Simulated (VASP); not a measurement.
# CsCaBr3 (Pm-3m) in VASP: further runs

The runs below take CsCaBr3 through single point, with r2SCAN.

Program: VASP 6.6.1. These are calculated values, not measurements. Logs are shortened: lines on timing, memory, paths and dates and some standing lists are left out, and cuts for length are marked.

**1. The cell of the first run**

It takes space group Pm-3m (No. 221, cubic). The conventional cell has a = 5.709 Å, b = 5.709 Å, c = 5.709 Å, α = 90.00°, β = 90.00°, γ = 90.00°. Within 5.3 Å of Cs (site symmetry m-3m) lie 12 Br at 4.04 Å and 8 Ca at 4.94 Å. Within 3.8 Å of Ca (site symmetry m-3m) lie 6 Br at 2.85 Å. Within 3.8 Å of Br (site symmetry 4/mmm) lie 2 Ca at 2.85 Å.

**2. Single point, r2SCAN**

POSCAR reads:

```
CsCaBr3
1.0
    5.7086657300      0.0000000000      0.0000000000
    0.0000000000      5.7086657300      0.0000000000
    0.0000000000      0.0000000000      5.7086657300
Cs Ca Br
1 1 3
Direct
    0.0000000000      0.0000000000      0.0000000000
    0.5000000000      0.5000000000      0.5000000000
    0.5000000000      0.0000000000      0.5000000000
    0.0000000000      0.5000000000      0.5000000000
    0.5000000000      0.5000000000      0.0000000000
```

INCAR.step1 reads:

```
SYSTEM = CsCaBr3
ALGO = Normal
EDIFF = 1E-4
ENCUT = 520
GGA = PE
ISMEAR = 0
LASPH = .TRUE.
LCHARG = .FALSE.
LREAL = .FALSE.
LWAVE = .TRUE.
NBANDS = 28
NELM = 80
PREC = Accurate
SIGMA = 0.02
```

INCAR.step2 reads:

```
SYSTEM = CsCaBr3
ALGO = Normal
EDIFF = 1E-6
ENCUT = 520
ISIF = 2
ISMEAR = 0
ISTART = 1
LASPH = .TRUE.
LCHARG = .TRUE.
LELF = .TRUE.
LMIXTAU = .TRUE.
LREAL = .FALSE.
LVHAR = .TRUE.
LWAVE = .FALSE.
METAGGA = R2SCAN
NBANDS = 28
NELM = 80
PREC = Accurate
SIGMA = 0.02
```

KPOINTS reads:

```
k-points
0
G
  4 4 4
  0 0 0
```

Potentials or basis: VASP PAW PBE potentials, release 64 (Cs_sv, Ca_sv, Br).

Started as:

```bash
$ cat potpaw_PBE.64/Cs_sv/POTCAR potpaw_PBE.64/Ca_sv/POTCAR potpaw_PBE.64/Br/POTCAR > POTCAR
$ cp INCAR.step1 INCAR
$ mpirun -np 1 vasp_std > vasp.out
$ cp INCAR.step2 INCAR
$ mpirun -np 1 vasp_std > vasp.out
```

OUTCAR:

```text
SYSTEM = CsCaBr3
   EDIFF = 1E-6
   ENCUT = 520
   ISIF = 2
   ISMEAR = 0
   ISTART = 1
   LASPH = .TRUE.
   LREAL = .FALSE.
   METAGGA = R2SCAN
   NELM = 80
   PREC = Accurate

 ion  position               nearest neighbor table
   1  0.000  0.000  0.000-
   2  0.500  0.500  0.500-   3 2.85   4 2.85   5 2.85   5 2.85   3 2.85   4 2.85
   3  0.500  0.000  0.500-   2 2.85   2 2.85
   4  0.000  0.500  0.500-   2 2.85   2 2.85
   5  0.500  0.500  0.000-   2 2.85   2 2.85

  LATTYP: Found a simple cubic cell.
 ALAT       =     5.7086657300

  Lattice vectors:

 A1 = (   5.7086657300,   0.0000000000,   0.0000000000)
 A2 = (   0.0000000000,   5.7086657300,   0.0000000000)
 A3 = (   0.0000000000,   0.0000000000,   5.7086657300)

Analysis of symmetry for initial positions (statically):
=====================================================================
 Subroutine PRICEL returns:
 Original cell was already a primitive cell.

 Routine SETGRP: Setting up the symmetry group for a
 simple cubic supercell.

 Subroutine GETGRP returns: Found 48 space group operations
 (whereof 48 operations were pure point group operations)
 out of a pool of 48 trial point group operations.

The static configuration has the point symmetry O_h .

Analysis of symmetry for dynamics (positions and initial velocities):
=====================================================================
 Subroutine PRICEL returns:
 Original cell was already a primitive cell.

 Routine SETGRP: Setting up the symmetry group for a
 simple cubic supercell.

 Subroutine GETGRP returns: Found 48 space group operations
 (whereof 48 operations were pure point group operations)
 out of a pool of 48 trial point group operations.

The dynamic configuration has the point symmetry O_h .

 Subroutine INISYM returns: Found 48 space group operations
 (whereof 48 operations are pure point group operations),
 and found     1 'primitive' translations

----------------------------------------------------------------------------------------

                                     Primitive cell

  volume of cell :     186.0389

  direct lattice vectors                    reciprocal lattice vectors
     5.708665730  0.000000000  0.000000000     0.175172281  0.000000000  0.000000000
     0.000000000  5.708665730  0.000000000     0.000000000  0.175172281  0.000000000
     0.000000000  0.000000000  5.708665730     0.000000000  0.000000000  0.175172281

  length of vectors
     5.708665730  5.708665730  5.708665730     0.175172281  0.175172281  0.175172281

  position of ions in fractional coordinates (direct lattice)
     0.000000000  0.000000000  0.000000000
     0.500000000  0.500000000  0.500000000
     0.500000000  0.000000000  0.500000000
     0.000000000  0.500000000  0.500000000
     0.500000000  0.500000000  0.000000000

  ion indices of the primitive-cell ions
   primitive index   ion index
                 1           1
                 2           2
                 3           3
                 4           4
                 5           5

----------------------------------------------------------------------------------------

 KPOINTS: k-points

Automatic generation of k-mesh.
 Grid dimensions read from file:
 generate k-points for:    4    4    4

 Generating k-lattice:

  Cartesian coordinates                     Fractional coordinates (reciprocal lattice)
     0.043793070  0.000000000  0.000000000     0.250000000  0.000000000  0.000000000
     0.000000000  0.043793070  0.000000000     0.000000000  0.250000000  0.000000000
     0.000000000  0.000000000  0.043793070     0.000000000  0.000000000  0.250000000

  Length of vectors
     0.043793070  0.043793070  0.043793070

  Shift w.r.t. Gamma in fractional coordinates (k-lattice)
     0.000000000  0.000000000  0.000000000

 Subroutine IBZKPT returns following result:
 ===========================================

 Found     10 irreducible k-points:

 Following reciprocal coordinates:
            Coordinates               Weight
  0.000000  0.000000  0.000000      1.000000
  0.250000  0.000000  0.000000      6.000000
  0.500000  0.000000  0.000000      3.000000
  0.250000  0.250000  0.000000     12.000000
  0.500000  0.250000  0.000000     12.000000
  0.500000  0.500000  0.000000      3.000000
  0.250000  0.250000  0.250000      8.000000
  0.500000  0.250000  0.250000     12.000000
  0.500000  0.500000  0.250000      6.000000
  0.500000  0.500000  0.500000      1.000000
   k-points           NKPTS =     10   k-points in BZ     NKDIM =     10   number of bands    NBANDS=     28
   number of dos      NEDOS =    301   number of ions     NIONS =      5
   total plane-waves  NPLWV =  74088
   dimension x,y,z NGX =    42 NGY =   42 NGZ =   42
   dimension x,y,z NGXF=    84 NGYF=   84 NGZF=   84
   ions per type =               1   1   3
   NGX,Y,Z   is equivalent  to a cutoff of  12.23, 12.23, 12.23 a.u.
   NGXF,Y,Z  is equivalent  to a cutoff of  24.46, 24.46, 24.46 a.u.
 SYSTEM =  CsCaBr3
   PREC   = accura    normal or accurate (medium, high low for compatibility)
   ISTART =      1    job   : 0-new  1-cont  2-samecut
   ICHARG =      0    charge: 1-file 2-atom 10-const
   ISPIN  =      1    spin polarized calculation?
   LNONCOLLINEAR =      F non collinear calculations
   LSORBIT =      F    spin-orbit coupling
   LASPH  =      T    aspherical Exc in radial PAW
   ENCUT  =  520.0 eV  38.22 Ry    6.18 a.u.  10.61 10.61 10.61*2*pi/ulx,y,z
   NELM   =     80;   NELMIN=  2; NELMDL=  0     # of ELM steps
   EDIFF  = 0.1E-05   stopping-criterion for ELM
   LREAL  =      F    real-space projection
   EDIFFG = 0.1E-04   stopping-criterion for IOM
   NSW    =      0    number of steps for IOM
   IBRION =     -1    ionic relax: 0-MD 1-quasi-New 2-CG
   NFREE  =      0    steps in history (QN), initial steepest desc. (CG)
   ISIF   =      2    stress and relaxation
   ISYM   =      2    0-nonsym 1-usesym 2-fastsym
   POTIM  = 0.5000    time-step for ionic-motion
   TEBEG  =    0.0;   TEEND  =   0.0 temperature during run
   PSTRESS=    0.0 pullay stress
   NELECT =      40.0000    total number of electrons
   NUPDOWN=      -1.0000    fix difference up-down
   EMIN   =  10.00;   EMAX   =-10.00  energy-range for DOS
   EFERMI =   0.00;   METHOD = LEGACY
   ISMEAR =     0;   SIGMA  =   0.02  broadening in eV -4-tet -1-fermi 0-gaus
   EFERMI_NEDOS =   21; number of points for ismear=-14 and -15
   IALGO  =     38    algorithm
   IMIX   =      4    mixing-type and parameters
     AMIX     =   0.40;   BMIX     =  1.00
     AMIX_MAG =   1.60;   BMIX_MAG =  1.00
  volume/ion in A,a.u.               =      37.21       251.09
  Fermi-wavevector in a.u.,A,eV,Ry     =   0.980754  1.853357 13.087158  0.961879
  Thomas-Fermi vector in A             =   2.111709
   LORBIT       =      0    0 simple, 1 ext, 2 COOP (PROOUT), +10 PAW based schemes
   METAGGA = R2SCAN    functional components
   LHFCALC =     F    Hartree Fock is set to
   AEXX    =    0.0000 exact exchange contribution
   IVDW    =     0    specifies the selected vdW correction
   LEPSILON=     F    determine dielectric tensor
   LRPA    =     F    only Hartree local field effects (RPA)
 non-spin polarized calculation
 Gauss-broadening in eV      SIGMA  =   0.02
  energy-cutoff  :      520.00
  volume of cell :      186.04
 maximum number of plane-waves:      5056
   NGX = 21   NGY = 21   NGZ = 21

 number of electron      40.0000008 magnetization

 Free energy of the ion-electron system (eV)
  ---------------------------------------------------
  ext. energy  EPLUGINS =         0.00000000
  ---------------------------------------------------
  free energy    TOTEN  =       -83.09344877 eV

  energy without entropy =      -83.09344877  energy(sigma->0) =      -83.09344877

 E-fermi :  -0.7955     XC(G=0):  -8.1490

 val. band max:       -0.9415844637   @ k =   0.5000   0.5000   0.5000
 cond. band min:       4.2525199524   @ k =   0.0000   0.0000   0.0000
 fundamental gap:      5.1941044161
 Fermi energy:        -0.7955273269

 k-point     1 :       0.0000    0.0000    0.0000
  band No.  band energies     occupation
      1     -41.4234      2.00000
      2     -21.5780      2.00000
      3     -21.5780      2.00000
      4     -21.5780      2.00000
      5     -21.1350      2.00000
      6     -14.4174      2.00000
[... 20 lines left out ...]
     27       5.7362      0.00000
     28       5.7362      0.00000

 k-point     2 :       0.2500    0.0000    0.0000
  band No.  band energies     occupation
      1     -41.4233      2.00000
      2     -21.5878      2.00000
      3     -21.5779      2.00000
      4     -21.5779      2.00000
      5     -21.1338      2.00000
      6     -14.3682      2.00000
[... 20 lines left out ...]
     27       5.7855      0.00000
     28       6.0453      0.00000

 k-point     3 :       0.5000    0.0000    0.0000
  band No.  band energies     occupation
      1     -41.4233      2.00000
      2     -21.5974      2.00000
      3     -21.5778      2.00000
      4     -21.5778      2.00000
      5     -21.1327      2.00000
      6     -14.3194      2.00000
[... 20 lines left out ...]
     27       6.4530      0.00000
     28       6.7987      0.00000

 k-point     4 :       0.2500    0.2500    0.0000
  band No.  band energies     occupation
      1     -41.4233      2.00000
      2     -21.5877      2.00000
      3     -21.5875      2.00000
      4     -21.5778      2.00000
      5     -21.1329      2.00000
      6     -14.3151      2.00000
[... 144 lines left out ...]
     27       6.9966      0.00000
     28       7.1897      0.00000

 k-point     9 :       0.5000    0.5000    0.2500
  band No.  band energies     occupation
      1     -41.4232      2.00000
      2     -21.5968      2.00000
      3     -21.5968      2.00000
      4     -21.5871      2.00000
      5     -21.1307      2.00000
      6     -14.1395      2.00000
[... 20 lines left out ...]
     27       6.5932      0.00000
     28       6.9344      0.00000

 k-point    10 :       0.5000    0.5000    0.5000
  band No.  band energies     occupation
      1     -41.4232      2.00000
      2     -21.5966      2.00000
      3     -21.5966      2.00000
      4     -21.5966      2.00000
      5     -21.1300      2.00000
      6     -14.0820      2.00000
[... 20 lines left out ...]
     27       6.2417      0.00000
     28       7.9072      0.00000

------------------------ aborting loop because EDIFF is reached ----------------------------------------

  FORCE on cell =-STRESS in cart. coord.  units (eV):
  Direction    XX          YY          ZZ          XY          YZ          ZX
  --------------------------------------------------------------------------------------
  -------------------------------------------------------------------------------------
  Total        0.0794834      0.0794834      0.0794834      0.0000000     -0.0000000      0.0000000
  in kB        0.6845153      0.6845153      0.6845153      0.0000000     -0.0000000      0.0000000
  external PRESSURE =       0.6845153 kB  Pullay stress =       0.0000000 kB

 VOLUME and BASIS-vectors are now :
 -----------------------------------------------------------------------------
  energy-cutoff  :      520.00
  volume of cell :      186.04
      direct lattice vectors                 reciprocal lattice vectors
     5.708665730  0.000000000  0.000000000     0.175172281  0.000000000  0.000000000
     0.000000000  5.708665730  0.000000000     0.000000000  0.175172281  0.000000000
     0.000000000  0.000000000  5.708665730     0.000000000  0.000000000  0.175172281

 POSITION                                       TOTAL-FORCE (eV/Angst)
 -----------------------------------------------------------------------------------
      0.00000      0.00000      0.00000         0.000000      0.000000      0.000000
      2.85433      2.85433      2.85433         0.000000      0.000000      0.000000
      2.85433      0.00000      2.85433         0.000000      0.000000      0.000000
      0.00000      2.85433      2.85433         0.000000      0.000000      0.000000
      2.85433      2.85433      0.00000         0.000000      0.000000      0.000000
 -----------------------------------------------------------------------------------
    total drift:                                0.000000     -0.000000     -0.000000

  FREE ENERGIE OF THE ION-ELECTRON SYSTEM (eV)
  ---------------------------------------------------
  free  energy   TOTEN  =       -83.0934487739 eV

  energy  without entropy=      -83.0934487739  energy(sigma->0) =      -83.09344877
```

It took 2 min on 1 thread of Intel Xeon Platinum 8559C (Emerald Rapids), shared host; peak memory 0.31 GiB.

Results:

```
Free energy            : -83.0934 eV
Pressure               : 0.1 GPa
Band gap on the k mesh : 5.19 eV, indirect (least direct gap 5.45 eV)
```

Levels at points of the mesh, in eV from the valence-band top:
```csv
k point,band 17,band 18,band 19,band 20,band 21,band 22,band 23,band 24
"(0.00, 0.00, 0.00)",-0.58,-0.26,-0.26,-0.26,5.19,5.31,5.31,5.31
"(0.50, 0.00, 0.00)",-0.84,-0.74,-0.43,-0.43,5.51,6.48,6.48,6.56
"(0.50, 0.50, 0.00)",-0.95,-0.78,-0.78,-0.02,6.51,6.51,6.69,7.04
"(0.50, 0.50, 0.50)",-1.39,0.00,0.00,0.00,6.64,6.64,6.64,7.00
```

Caveat: the PAW data sets were made with another functional, which shifts forces and pressure a little; spin-orbit coupling is left out, which moves the levels of the heavy elements. A k mesh can miss the band edges.

**3. Single point, r2SCAN**

POSCAR is that of step 2.

INCAR.step1 reads:

```
PREC = Accurate ; ENCUT = 520
ISMEAR = 0 ; SIGMA = 0.02
LREAL = False ; LASPH = True
NELM = 60 ; NBANDS = 28
GGA = PE ; ALGO = Normal
EDIFF = 1E-4 ; LWAVE = True
LCHARG = False
```

INCAR.step2 reads:

```
PREC = Accurate ; ENCUT = 520
EDIFF = 1E-6 ; ISMEAR = 0
SIGMA = 0.02 ; LREAL = False
LASPH = True ; NELM = 60
ALGO = Normal ; ISIF = 2
LWAVE = False ; LCHARG = True
METAGGA = R2SCAN ; LMIXTAU = True
LELF = True ; LVHAR = True
NBANDS = 28 ; ISTART = 1
```

KPOINTS reads:

```
Automatic mesh
0
Gamma
  4 4 4
```

Potentials or basis: VASP PAW PBE potentials, release 64 (Cs_sv, Ca_sv, Br).

Started as:

```bash
$ cat potpaw_PBE.64/Cs_sv/POTCAR potpaw_PBE.64/Ca_sv/POTCAR potpaw_PBE.64/Br/POTCAR > POTCAR
$ cp INCAR.step1 INCAR
$ mpirun -np 1 vasp_std > vasp.out
$ cp INCAR.step2 INCAR
$ mpirun -np 1 vasp_std > vasp.out
```

Wall time 2.1 min (1 thread of Intel Xeon Platinum 8559C (Emerald Rapids), shared host); peak memory 0.31 GiB.

Results (log left out):

```yaml
Free_energy: -83.0934 eV
Pressure: 0.1 GPa
Band_gap_on_the_k_mesh: 5.19 eV, indirect (least direct gap 5.45 eV)
```

Levels at points of the mesh, in eV from the valence-band top:
```csv
k point,band 18,band 19,band 20,band 21,band 22,band 23
"(0.00, 0.00, 0.00)",-0.26,-0.26,-0.26,5.19,5.31,5.31
"(0.50, 0.00, 0.00)",-0.74,-0.43,-0.43,5.51,6.48,6.48
"(0.50, 0.50, 0.00)",-0.78,-0.78,-0.02,6.51,6.51,6.69
"(0.50, 0.50, 0.50)",0.00,0.00,0.00,6.64,6.64,6.64
```

Caveat: the PAW data sets were made with another functional, which shifts forces and pressure a little; spin-orbit coupling is left out, which moves the levels of the heavy elements. r2SCAN opens gaps a little over a GGA but as a rule still falls short of measured ones.

**4. Single point, r2SCAN**

This run uses another cell than the first one, of 39.04 Å³/atom, 1.049 times its volume.

Edit POSCAR of step 3 so:

```diff
@@ -2,5 +2,5 @@
 1.0
-    5.7086657300      0.0000000000      0.0000000000
-    0.0000000000      5.7086657300      0.0000000000
-    0.0000000000      0.0000000000      5.7086657300
+    5.8010720056      0.0000000000      0.0000000000
+    0.0000000000      5.8010720056      0.0000000000
+    0.0000000000      0.0000000000      5.8010720056
 Cs Ca Br
```

INCAR.step1 reads:

```
SYSTEM = CsCaBr3
PREC = Accurate ; ENCUT = 520
ISMEAR = 0 ; SIGMA = 0.02
LREAL = .False. ; LASPH = .True.
NELM = 60 ; NBANDS = 28
GGA = PE ; ALGO = Normal
EDIFF = 1E-4 ; LWAVE = .True.
LCHARG = .False.
```

INCAR.step2 reads:

```
SYSTEM = CsCaBr3
PREC = Accurate ; ENCUT = 520
EDIFF = 1E-6 ; ISMEAR = 0
SIGMA = 0.02 ; LREAL = .False.
LASPH = .True. ; NELM = 60
ALGO = Normal ; ISIF = 2
LWAVE = .False. ; LCHARG = .True.
METAGGA = R2SCAN ; LMIXTAU = .True.
LELF = .True. ; LVHAR = .True.
NBANDS = 28 ; ISTART = 1
```

KPOINTS reads:

```
regular mesh
0
Gamma
  4 4 4
  0 0 0
```

Started as:

```bash
$ cat potpaw_PBE.64/Cs_sv/POTCAR potpaw_PBE.64/Ca_sv/POTCAR potpaw_PBE.64/Br/POTCAR > POTCAR
$ cp INCAR.step1 INCAR
$ mpirun -np 1 vasp_std > vasp.out
$ cp INCAR.step2 INCAR
$ mpirun -np 1 vasp_std > vasp.out
```

Wall time 2.6 min (1 thread of Intel Xeon Platinum 8559C (Emerald Rapids), shared host); peak memory 0.39 GiB.

Results (log left out):

```
Free energy            : -83.0693 eV
Pressure               : -0.9 GPa
Band gap on the k mesh : 5.05 eV, indirect (least direct gap 5.31 eV)
```

Levels at points of the mesh, in eV from the valence-band top:
```csv
k point,band 16,band 17,band 18,band 19,band 20,band 21,band 22,band 23,band 24,band 25
"(0.00, 0.00, 0.00)",-0.53,-0.53,-0.26,-0.26,-0.26,5.05,5.31,5.31,5.31,6.23
"(0.50, 0.00, 0.00)",-0.78,-0.78,-0.67,-0.41,-0.41,5.49,6.33,6.36,6.36,6.53
"(0.50, 0.50, 0.00)",-0.86,-0.86,-0.73,-0.73,-0.01,6.38,6.38,6.50,6.89,7.61
"(0.50, 0.50, 0.50)",-1.32,-1.32,0.00,0.00,0.00,6.58,6.58,6.58,6.93,7.00
```

Caveat: the PAW data sets were made with another functional, which shifts forces and pressure a little; spin-orbit coupling is left out, which moves the levels of the heavy elements.
